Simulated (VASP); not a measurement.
# ZrSeS in VASP: notebook

Runs on ZrSeS. Level: PBE+D3(BJ). Tasks: single point.

Everything below comes from runs of VASP 6.6.1. Logs are shortened: lines on timing, memory, paths and dates and some standing lists are left out, and cuts for length are marked.

**1. The cell of the first run**

The cell holds a slab with vacuum, 3 atoms: a = 3.799 Å, b = 3.799 Å, c = 32.106 Å, α = 90.00°, β = 90.00°, γ = 120.00°.

**2. Single point, PBE+D3(BJ)**

The input, INCAR:

```
SYSTEM = ZrSeS
  PREC = Accurate
  ENCUT = 400
  EDIFF = 1E-6
  ISMEAR = 0
  SIGMA = 0.02
  LREAL = .FALSE.
  LASPH = .TRUE.
  NELM = 120
  ALGO = Normal
  ISIF = 2
  LWAVE = .FALSE.
  LCHARG = .FALSE.
  LDIPOL = .TRUE.
  IDIPOL = 3
  DIPOL = 0.5 0.5 0.501
  GGA = PE
  IVDW = 12
  NBANDS = 19
  GGA_COMPAT = .FALSE.
  NELMDL = -8
```

The input, KPOINTS:

```
regular mesh
0
G
  12 12 1
  0 0 0
```

The input, POSCAR:

```
ZrSeS
1.0
    3.7990000000      0.0000000000      0.0000000000
   -1.8995000000      3.2900305090      0.0000000000
    0.0000000000      0.0000000000     32.1059203478
Se Zr S
1 1 1
Direct
    0.3333333333      0.6666666667      0.4557770207
    0.6666666667      0.3333333333      0.5035484681
    0.0000000000      0.0000000000      0.5441407857
```

Potentials or basis: VASP PAW PBE potentials, release 64 (Se, Zr_sv, S).

Command:

```
cat potpaw_PBE.64/Se/POTCAR potpaw_PBE.64/Zr_sv/POTCAR potpaw_PBE.64/S/POTCAR > POTCAR
mpirun -np 1 vasp_std > vasp.out
```

OUTCAR:

```text
SYSTEM = ZrSeS
   PREC = Accurate
   ENCUT = 400
   EDIFF = 1E-6
   ISMEAR = 0
   LREAL = .FALSE.
   LASPH = .TRUE.
   NELM = 120
   ISIF = 2
   GGA = PE
   IVDW = 12
   NELMDL = -8
 IVDW          = 12

 ion  position               nearest neighbor table
   1  0.333  0.667  0.456-   2 2.68   2 2.68   2 2.68
   2  0.667  0.333  0.504-   3 2.55   3 2.55   3 2.55   1 2.68   1 2.68   1 2.68
   3  0.000  0.000  0.544-   2 2.55   2 2.55   2 2.55

  LATTYP: Found a hexagonal cell.
 ALAT       =     3.7990000000
 C/A-ratio  =     8.4511503943

  Lattice vectors:

 A1 = (   3.7990000000,   0.0000000000,   0.0000000000)
 A2 = (  -1.8995000000,   3.2900305090,   0.0000000000)
 A3 = (   0.0000000000,   0.0000000000,  32.1059203478)

Analysis of symmetry for initial positions (statically):
=====================================================================
 Subroutine PRICEL returns:
 Original cell was already a primitive cell.

 Routine SETGRP: Setting up the symmetry group for a
 hexagonal supercell.

 Subroutine GETGRP returns: Found  6 space group operations
 (whereof  6 operations were pure point group operations)
 out of a pool of 24 trial point group operations.

The static configuration has the point symmetry C_3v.

Analysis of symmetry for dynamics (positions and initial velocities):
=====================================================================
 Subroutine PRICEL returns:
 Original cell was already a primitive cell.

 Routine SETGRP: Setting up the symmetry group for a
 hexagonal supercell.

 Subroutine GETGRP returns: Found  6 space group operations
 (whereof  6 operations were pure point group operations)
 out of a pool of 24 trial point group operations.

The dynamic configuration has the point symmetry C_3v.

 Subroutine INISYM returns: Found  6 space group operations
 (whereof  6 operations are pure point group operations),
 and found     1 'primitive' translations

----------------------------------------------------------------------------------------

                                     Primitive cell

  volume of cell :     401.2863

  direct lattice vectors                    reciprocal lattice vectors
     3.799000000  0.000000000  0.000000000     0.263227165  0.151974275  0.000000000
    -1.899500000  3.290030509  0.000000000     0.000000000  0.303948549  0.000000000
     0.000000000  0.000000000 32.105920348     0.000000000  0.000000000  0.031146903

  length of vectors
     3.799000000  3.799000000 32.105920348     0.303948549  0.303948549  0.031146903

  position of ions in fractional coordinates (direct lattice)
     0.333333333  0.666666667  0.455777021
     0.666666667  0.333333333  0.503548468
     0.000000000  0.000000000  0.544140786

  ion indices of the primitive-cell ions
   primitive index   ion index
                 1           1
                 2           2
                 3           3

----------------------------------------------------------------------------------------

 KPOINTS: regular mesh

Automatic generation of k-mesh.
 Grid dimensions read from file:
 generate k-points for:   12   12    1

 Generating k-lattice:

  Cartesian coordinates                     Fractional coordinates (reciprocal lattice)
     0.021935597  0.012664523  0.000000000     0.083333333  0.000000000  0.000000000
     0.000000000  0.025329046  0.000000000     0.000000000  0.083333333  0.000000000
     0.000000000  0.000000000  0.031146903     0.000000000  0.000000000  1.000000000

  Length of vectors
     0.025329046  0.025329046  0.031146903

  Shift w.r.t. Gamma in fractional coordinates (k-lattice)
     0.000000000  0.000000000  0.000000000

 Subroutine IBZKPT returns following result:
 ===========================================

 Found     19 irreducible k-points:

 Following reciprocal coordinates:
            Coordinates               Weight
  0.000000  0.000000  0.000000      1.000000
  0.083333  0.000000  0.000000      6.000000
  0.166667 -0.000000  0.000000      6.000000
  0.250000  0.000000  0.000000      6.000000
  0.333333  0.000000  0.000000      6.000000
  0.416667  0.000000  0.000000      6.000000
[... 11 lines left out ...]
  0.333333  0.250000  0.000000     12.000000
  0.333333  0.333333  0.000000      2.000000
   k-points           NKPTS =     19   k-points in BZ     NKDIM =     19   number of bands    NBANDS=     19
   number of dos      NEDOS =    301   number of ions     NIONS =      3
   total plane-waves  NPLWV = 164640
   dimension x,y,z NGX =    28 NGY =   28 NGZ =  210
   dimension x,y,z NGXF=    56 NGYF=   56 NGZF=  420
   ions per type =               1   1   1
   NGX,Y,Z   is equivalent  to a cutoff of  12.25, 12.25, 10.87 a.u.
   NGXF,Y,Z  is equivalent  to a cutoff of  24.51, 24.51, 21.75 a.u.
 SYSTEM =  ZrSeS
   PREC   = accura    normal or accurate (medium, high low for compatibility)
   ISTART =      0    job   : 0-new  1-cont  2-samecut
   ICHARG =      2    charge: 1-file 2-atom 10-const
   ISPIN  =      1    spin polarized calculation?
   LNONCOLLINEAR =      F non collinear calculations
   LSORBIT =      F    spin-orbit coupling
   LASPH  =      T    aspherical Exc in radial PAW
   ENCUT  =  400.0 eV  29.40 Ry    5.42 a.u.   6.20  6.20 52.36*2*pi/ulx,y,z
   NELM   =    120;   NELMIN=  2; NELMDL= -8     # of ELM steps
   EDIFF  = 0.1E-05   stopping-criterion for ELM
   LREAL  =      F    real-space projection
   EDIFFG = 0.1E-04   stopping-criterion for IOM
   NSW    =      0    number of steps for IOM
   IBRION =     -1    ionic relax: 0-MD 1-quasi-New 2-CG
   NFREE  =      0    steps in history (QN), initial steepest desc. (CG)
   ISIF   =      2    stress and relaxation
   ISYM   =      2    0-nonsym 1-usesym 2-fastsym
   POTIM  = 0.5000    time-step for ionic-motion
   TEBEG  =    0.0;   TEEND  =   0.0 temperature during run
   PSTRESS=    0.0 pullay stress
   NELECT =      24.0000    total number of electrons
   NUPDOWN=      -1.0000    fix difference up-down
   EMIN   =  10.00;   EMAX   =-10.00  energy-range for DOS
   EFERMI =   0.00;   METHOD = LEGACY
   ISMEAR =     0;   SIGMA  =   0.02  broadening in eV -4-tet -1-fermi 0-gaus
   EFERMI_NEDOS =   21; number of points for ismear=-14 and -15
   IALGO  =     38    algorithm
   IMIX   =      4    mixing-type and parameters
     AMIX     =   0.40;   BMIX     =  1.00
     AMIX_MAG =   1.60;   BMIX_MAG =  1.00
  volume/ion in A,a.u.               =     133.76       902.67
  Fermi-wavevector in a.u.,A,eV,Ry     =   0.640217  1.209835  5.576724  0.409878
  Thomas-Fermi vector in A             =   1.706151
   LORBIT       =      0    0 simple, 1 ext, 2 COOP (PROOUT), +10 PAW based schemes
   GGA     = PE    functional components
   LHFCALC =     F    Hartree Fock is set to
   AEXX    =    0.0000 exact exchange contribution
   IVDW    =    12    specifies the selected vdW correction
   LEPSILON=     F    determine dielectric tensor
   LRPA    =     F    only Hartree local field effects (RPA)
 non-spin polarized calculation
 Gauss-broadening in eV      SIGMA  =   0.02
  energy-cutoff  :      400.00
  volume of cell :      401.29
 maximum number of plane-waves:      7338
 NGX is ok and might be reduce to    28
   NGX = 13   NGY = 13   NGZ =105

 dipolmoment           0.000000      0.000000      0.000001 electrons x Angstroem

 number of electron      23.9999998 magnetization

 dipolmoment           0.000000      0.000000     -0.005797 electrons x Angstroem

 Free energy of the ion-electron system (eV)
  ---------------------------------------------------
  ext. energy  EPLUGINS =         0.00000000
  ---------------------------------------------------
  free energy    TOTEN  =       -20.45560089 eV

  energy without entropy =      -20.45560089  energy(sigma->0) =      -20.45560089

 E-fermi :  -4.0580     XC(G=0):  -2.0492

 val. band max:       -4.1647154255   @ k =   0.0000   0.0000   0.0000
 cond. band min:      -3.0430719955   @ k =   0.5000   0.0000   0.0000
 fundamental gap:      1.1216434300
 Fermi energy:        -4.0580454986

 k-point     1 :       0.0000    0.0000    0.0000
  band No.  band energies     occupation
      1     -53.3149      2.00000
      2     -31.3775      2.00000
      3     -31.2534      2.00000
      4     -31.2534      2.00000
      5     -16.8633      2.00000
      6     -15.6955      2.00000
[... 11 lines left out ...]
     18       1.0225      0.00000
     19       1.4505      0.00000

 k-point     2 :       0.0833    0.0000    0.0000
  band No.  band energies     occupation
      1     -53.3141      2.00000
      2     -31.3747      2.00000
      3     -31.2667      2.00000
      4     -31.2562      2.00000
      5     -16.7985      2.00000
      6     -15.7073      2.00000
[... 11 lines left out ...]
     18       1.0728      0.00000
     19       1.5911      0.00000

 k-point     3 :       0.1667   -0.0000    0.0000
  band No.  band energies     occupation
      1     -53.3118      2.00000
      2     -31.3670      2.00000
      3     -31.3027      2.00000
      4     -31.2639      2.00000
      5     -16.6183      2.00000
      6     -15.7383      2.00000
[... 11 lines left out ...]
     18       1.5583      0.00000
     19       1.9371      0.00000

 k-point     4 :       0.2500    0.0000    0.0000
  band No.  band energies     occupation
      1     -53.3088      2.00000
      2     -31.3593      2.00000
      3     -31.3484      2.00000
      4     -31.2743      2.00000
      5     -16.3674      2.00000
      6     -15.7718      2.00000
[... 297 lines left out ...]
     18       3.2683      0.00000
     19       3.5716      0.00000

 k-point    18 :       0.3333    0.2500    0.0000
  band No.  band energies     occupation
      1     -53.3015      2.00000
      2     -31.4113      2.00000
      3     -31.3538      2.00000
      4     -31.3304      2.00000
      5     -15.8609      2.00000
      6     -15.6894      2.00000
[... 11 lines left out ...]
     18       3.5437      0.00000
     19       3.9149      0.00000

 k-point    19 :       0.3333    0.3333    0.0000
  band No.  band energies     occupation
      1     -53.3011      2.00000
      2     -31.3901      2.00000
      3     -31.3826      2.00000
      4     -31.3293      2.00000
      5     -15.8259      2.00000
      6     -15.6891      2.00000
[... 11 lines left out ...]
     18       4.0281      0.00000
     19       4.1890      0.00000

------------------------ aborting loop because EDIFF is reached ----------------------------------------

 vacuum level on the upper side and lower side of the slab       (xc-potential included)        -0.048         0.035

 Edisp (eV)   -0.75128

 E8    (eV) :    -0.3514

  FORCE on cell =-STRESS in cart. coord.  units (eV):
  Direction    XX          YY          ZZ          XY          YZ          ZX
  --------------------------------------------------------------------------------------
  -------------------------------------------------------------------------------------
  Total      -0.46410    -0.46410     1.75877     0.00000     0.00000     0.00000
  in kB      -1.85296    -1.85296     7.02209     0.00000     0.00000     0.00000
  external pressure =        1.11 kB  Pullay stress =        0.00 kB

 VOLUME and BASIS-vectors are now :
 -----------------------------------------------------------------------------
  energy-cutoff  :      400.00
  volume of cell :      401.29
      direct lattice vectors                 reciprocal lattice vectors
     3.799000000  0.000000000  0.000000000     0.263227165  0.151974275  0.000000000
    -1.899500000  3.290030509  0.000000000     0.000000000  0.303948549  0.000000000
     0.000000000  0.000000000 32.105920348     0.000000000  0.000000000  0.031146903

 POSITION                                       TOTAL-FORCE (eV/Angst)
 -----------------------------------------------------------------------------------
     -0.00000      2.19335     14.63314        -0.000000     -0.000000     -0.731203
      1.89950      1.09668     16.16689        -0.000000      0.000000      0.207333
      0.00000      0.00000     17.47014         0.000000     -0.000000      0.523869
 -----------------------------------------------------------------------------------
    total drift:                               -0.000000      0.000000      0.000173

  FREE ENERGIE OF THE ION-ELECTRON SYSTEM (eV)
  ---------------------------------------------------
  free  energy   TOTEN  =       -21.2068762652 eV

  energy  without entropy=      -21.2068762652  energy(sigma->0) =      -21.20687627

 vacuum level on the upper side and lower side of the slab         1.827         1.911
```

Wall time 7.5 min (1 thread of Intel Xeon 8259CL, shared host); peak memory 0.45 GiB.

What came out:

```yaml
Free_energy: -21.2069 eV
Largest_force: 0.731 eV/Å
Band_gap_on_the_k_mesh: 1.12 eV (least direct gap 1.34 eV)
Dispersion_energy_per_atom: -0.250 eV
```

Forces on the atoms (eV/Å):
```
Se   0.000  0.000 -0.731
Zr   0.000  0.000  0.207
S    0.000  0.000  0.524
```

(Continued in part 2 of 2.)
